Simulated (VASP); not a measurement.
# KRhO3 (Pm-3m) in VASP: notebook

KRhO3 is run at these levels: PBEsol; tasks: single point.

Program: VASP 6.6.1. These are calculated values, not measurements. Logs are shortened: lines on timing, memory, paths and dates and some standing lists are left out, and cuts for length are marked.

## Step 1: The cell of the first run

It takes space group Pm-3m (No. 221, cubic). Conventional cell: a = 3.992 Å, b = 3.992 Å, c = 3.992 Å, α = 90.00°, β = 90.00°, γ = 90.00°. Within 3.7 Å of K (site symmetry m-3m) lie 12 O at 2.82 Å and 8 Rh at 3.46 Å. Within 2.6 Å of Rh (site symmetry m-3m) lie 6 O at 2.00 Å. Within 2.6 Å of O (site symmetry 4/mmm) lie 2 Rh at 2.00 Å.

## Step 2: Single point, PBEsol, collinear spin, ferromagnetic start

INCAR

```
SYSTEM = KRhO3
PREC = Accurate ; ENCUT = 520
EDIFF = 1E-6 ; ISMEAR = 0
SIGMA = 0.1 ; LREAL = .False.
LASPH = .True. ; NELM = 150
ALGO = Normal ; ISIF = 2
LWAVE = .False. ; LCHARG = .False.
ISPIN = 2 ; MAGMOM = 0.01 1.91 0.62 0.62 0.62
LORBIT = 11 ; NUPDOWN = 4.0
LMAXMIX = 4 ; GGA = PS
NBANDS = 33
```

KPOINTS

```
Automatic mesh
0
Gamma
  10 10 10
  0 0 0
```

POSCAR

```
KRhO3
1.0
    3.9915770000      0.0000000000      0.0000000000
    0.0000000000      3.9915770000      0.0000000000
    0.0000000000      0.0000000000      3.9915770000
K Rh O
1 1 3
Direct
    0.0000000000      0.0000000000      0.0000000000
    0.5000000000      0.5000000000      0.5000000000
    0.5000000000      0.5000000000      0.0000000000
    0.5000000000      0.0000000000      0.5000000000
    0.0000000000      0.5000000000      0.5000000000
```

Potentials or basis: VASP PAW PBE potentials, release 64 (K_sv, Rh_pv, O).

Command:

```bash
cat potpaw_PBE.64/K_sv/POTCAR potpaw_PBE.64/Rh_pv/POTCAR potpaw_PBE.64/O/POTCAR > POTCAR
mpirun -np 1 vasp_std > vasp.out
```

OUTCAR:

```text
SYSTEM = KRhO3
   PREC = Accurate
   ENCUT = 520
   EDIFF = 1E-6
   ISMEAR = 0
   LREAL = .False.
   LASPH = .True.
   NELM = 150
   ISIF = 2
   ISPIN = 2
   LORBIT = 11
   NUPDOWN = 4.0
   GGA = PS

 ion  position               nearest neighbor table
   1  0.000  0.000  0.000-   3 2.82   4 2.82   5 2.82   4 2.82   5 2.82   3 2.82   5 2.82   5 2.82
                             3 2.82   4 2.82   4 2.82   3 2.82   2 3.46   2 3.46   2 3.46   2 3.46
   2  0.500  0.500  0.500-   3 2.00   4 2.00   5 2.00   3 2.00   4 2.00   5 2.00   1 3.46   1 3.46
                             1 3.46   1 3.46   1 3.46   1 3.46   1 3.46   1 3.46
   3  0.500  0.500  0.000-   2 2.00   2 2.00   1 2.82   1 2.82   1 2.82   1 2.82
   4  0.500  0.000  0.500-   2 2.00   2 2.00   1 2.82   1 2.82   1 2.82   1 2.82
   5  0.000  0.500  0.500-   2 2.00   2 2.00   1 2.82   1 2.82   1 2.82   1 2.82

  LATTYP: Found a simple cubic cell.
 ALAT       =     3.9915770000

  Lattice vectors:

 A1 = (   3.9915770000,   0.0000000000,   0.0000000000)
 A2 = (   0.0000000000,   3.9915770000,   0.0000000000)
 A3 = (   0.0000000000,   0.0000000000,   3.9915770000)

Analysis of symmetry for initial positions (statically):
=====================================================================
 Subroutine PRICEL returns:
 Original cell was already a primitive cell.

 Routine SETGRP: Setting up the symmetry group for a
 simple cubic supercell.

 Subroutine GETGRP returns: Found 48 space group operations
 (whereof 48 operations were pure point group operations)
 out of a pool of 48 trial point group operations.

The static configuration has the point symmetry O_h .

Analysis of symmetry for dynamics (positions and initial velocities):
=====================================================================
 Subroutine PRICEL returns:
 Original cell was already a primitive cell.

 Routine SETGRP: Setting up the symmetry group for a
 simple cubic supercell.

 Subroutine GETGRP returns: Found 48 space group operations
 (whereof 48 operations were pure point group operations)
 out of a pool of 48 trial point group operations.

The dynamic configuration has the point symmetry O_h .

Analysis of structural, dynamic, and magnetic symmetry:
=====================================================================
 Subroutine PRICEL returns:
 Original cell was already a primitive cell.

 Routine SETGRP: Setting up the symmetry group for a
 simple cubic supercell.

 Subroutine GETGRP returns: Found 48 space group operations
 (whereof 48 operations were pure point group operations)
[... 140 lines left out ...]
 Gauss-broadening in eV      SIGMA  =   0.10
  energy-cutoff  :      520.00
  volume of cell :       63.60
 maximum number of plane-waves:      1743
 NGX is ok and might be reduce to    30
   NGX = 15   NGY = 15   NGZ = 15

 number of electron      41.9999973 magnetization       3.9999936

 Free energy of the ion-electron system (eV)
  ---------------------------------------------------
  ext. energy  EPLUGINS =         0.00000000
  ---------------------------------------------------
  free energy    TOTEN  =       -28.37830753 eV

  energy without entropy =      -28.37186587  energy(sigma->0) =      -28.37508670

 E-fermi :   2.6285     XC(G=0): -11.0963

 val. band max:        4.7683723939   @ k =   0.5000   0.3000   0.2000
 cond. band min:       2.6724772804   @ k =   0.4000   0.4000   0.4000
 fundamental gap:     -2.0958951136
 Fermi energy:         4.8287517429

 spin component 1

 k-point     1 :       0.0000    0.0000    0.0000
  band No.  band energies     occupation
      1     -45.5777      1.00000
      2     -45.5777      1.00000
      3     -45.5777      1.00000
      4     -24.6220      1.00000
      5     -15.6001      1.00000
      6     -14.8146      1.00000
[... 853 lines left out ...]
     32      17.1510      0.00000
     33      18.3136      0.00000

 [... further k-points ...]

 spin component 2

 k-point     1 :       0.0000    0.0000    0.0000
  band No.  band energies     occupation
      1     -43.8533      1.00000
      2     -43.8533      1.00000
      3     -43.8533      1.00000
      4     -24.6104      1.00000
      5     -14.6918      1.00000
      6     -13.8108      1.00000
[... 853 lines left out ...]
     32      17.5479      0.00000
     33      18.6978      0.00000

 [... further k-points ...]

------------------------ aborting loop because EDIFF is reached ----------------------------------------

  FORCE on cell =-STRESS in cart. coord.  units (eV):
  Direction    XX          YY          ZZ          XY          YZ          ZX
  --------------------------------------------------------------------------------------
  -------------------------------------------------------------------------------------
  Total        0.1558599      0.1558599      0.1558599     -0.0000000      0.0000000      0.0000000
  in kB        3.9265532      3.9265532      3.9265532     -0.0000000      0.0000000      0.0000000
  external PRESSURE =       3.9265532 kB  Pullay stress =       0.0000000 kB

 VOLUME and BASIS-vectors are now :
 -----------------------------------------------------------------------------
  energy-cutoff  :      520.00
  volume of cell :       63.60
      direct lattice vectors                 reciprocal lattice vectors
     3.991577000  0.000000000  0.000000000     0.250527548  0.000000000  0.000000000
     0.000000000  3.991577000  0.000000000     0.000000000  0.250527548  0.000000000
     0.000000000  0.000000000  3.991577000     0.000000000  0.000000000  0.250527548

 POSITION                                       TOTAL-FORCE (eV/Angst)
 -----------------------------------------------------------------------------------
      0.00000      0.00000      0.00000         0.000000      0.000000      0.000000
      1.99579      1.99579      1.99579         0.000000      0.000000      0.000000
      1.99579      1.99579      0.00000         0.000000      0.000000      0.000000
      1.99579      0.00000      1.99579         0.000000      0.000000      0.000000
      0.00000      1.99579      1.99579         0.000000      0.000000      0.000000
 -----------------------------------------------------------------------------------
    total drift:                                0.000000      0.000000     -0.000000

  FREE ENERGIE OF THE ION-ELECTRON SYSTEM (eV)
  ---------------------------------------------------
  free  energy   TOTEN  =       -28.3783075291 eV

  energy  without entropy=      -28.3718658681  energy(sigma->0) =      -28.37508670

 total charge

# of ion       s       p       d       tot
------------------------------------------
    1        1.958   5.580   0.042   7.580
    2        0.362   6.387   6.723  13.473
    3        1.574   3.327   0.000   4.901
    4        1.574   3.327   0.000   4.901
    5        1.574   3.327   0.000   4.901
--------------------------------------------------
tot          7.042  21.948   6.765  35.756

 magnetization (x)

# of ion       s       p       d       tot
------------------------------------------
    1        0.001   0.005   0.001   0.006
    2        0.016   0.019   2.017   2.052
    3        0.023   0.502   0.000   0.525
    4        0.023   0.502   0.000   0.525
    5        0.023   0.502   0.000   0.525
--------------------------------------------------
tot          0.087   1.529   2.018   3.633
```

stdout:

```text
POSCAR found type information on POSCAR K RhO
 POSCAR found :  3 types and       5 ions
 scaLAPACK will be used
 -----------------------------------------------------------------------------
|                                                                             |
|                                                                             |
|     You enforced a specific xc type in the INCAR file but a different       |
|     I HOPE YOU KNOW WHAT YOU ARE DOING!                                     |
|                                                                             |
 -----------------------------------------------------------------------------

 LDA part: xc-table for (Slater+PW92), standard interpolation
 POSCAR, INCAR and KPOINTS ok, starting setup
 FFT: planning ... GRIDC
 FFT: planning ... GRID_SOFT
 FFT: planning ... GRID
 WAVECAR not read
 entering main loop
```

Wall time 2.2 min (1 thread of Intel Xeon Platinum 8488C (Sapphire Rapids), shared host); peak memory 0.31 GiB.

What came out:

```yaml
Free_energy: -28.3783 eV
Pressure: 0.4 GPa
Net_moment: 4.00 μB per cell
Site_moments: K +0.01; Rh +2.05; O +0.53 μB
Valence_electrons_inside_the_program's_atomic_spheres: K 7.58; Rh 13.47; O 4.90
```

Caveat: the PAW data sets were made with another functional, which shifts forces and pressure a little; the total moment is fixed, so each spin has its own Fermi level and the state may be an excited one.

## Step 3: Single point, PBEsol, collinear spin, ferromagnetic start

INCAR

```
PREC     = Accurate       # precision mode
ENCUT    = 520            # plane-wave cutoff, eV
EDIFF    = 1E-6           # SCF threshold, eV
ISMEAR   = 0              # smearing method
SIGMA    = 0.1            # smearing width, eV
LREAL    = F              # projectors in reciprocal space
LASPH    = T              # aspherical terms in the spheres
NELM     = 150            # most SCF steps
ALGO     = Normal         # electronic algorithm
ISIF     = 2              # what is computed and relaxed
LWAVE    = F              # write WAVECAR
LCHARG   = F              # write CHGCAR
ISPIN    = 2              # spin polarisation
MAGMOM   = 0.01 2.35 0.79 0.79 0.79 # initial moments
LORBIT   = 11             # projections on sites
NUPDOWN  = 5.0            # fixed moment
LMAXMIX  = 4              # l up to which the mixer works
GGA      = PS             # functional
NBANDS   = 33             # bands
```

KPOINTS

```
regular mesh
0
Gamma
  10 10 10
```

POSCAR is that of step 2.

Potentials or basis: VASP PAW PBE potentials, release 64 (K_sv, Rh_pv, O).

Command:

```bash
cat potpaw_PBE.64/K_sv/POTCAR potpaw_PBE.64/Rh_pv/POTCAR potpaw_PBE.64/O/POTCAR > POTCAR
mpirun -np 1 vasp_std > vasp.out
```

Run time: 2 min. Hardware: 1 thread of Intel Xeon Platinum 8488C (Sapphire Rapids), shared host; peak memory 0.31 GiB.

It converged, with:

| Item | Value |
| --- | --- |
| Free energy | -26.9110 eV |
| Pressure | 10.4 GPa |
| Net moment | 5.00 μB per cell |
| Site moments | K +0.00; Rh +2.54; O +0.67 μB |
| Valence electrons inside the program's atomic spheres | K 7.58; Rh 13.51; O 4.90 |

Caveat: the cell stands under pressure; the PAW data sets were made with another functional, which shifts forces and pressure a little; the total moment is fixed, so each spin has its own Fermi level and the state may be an excited one.
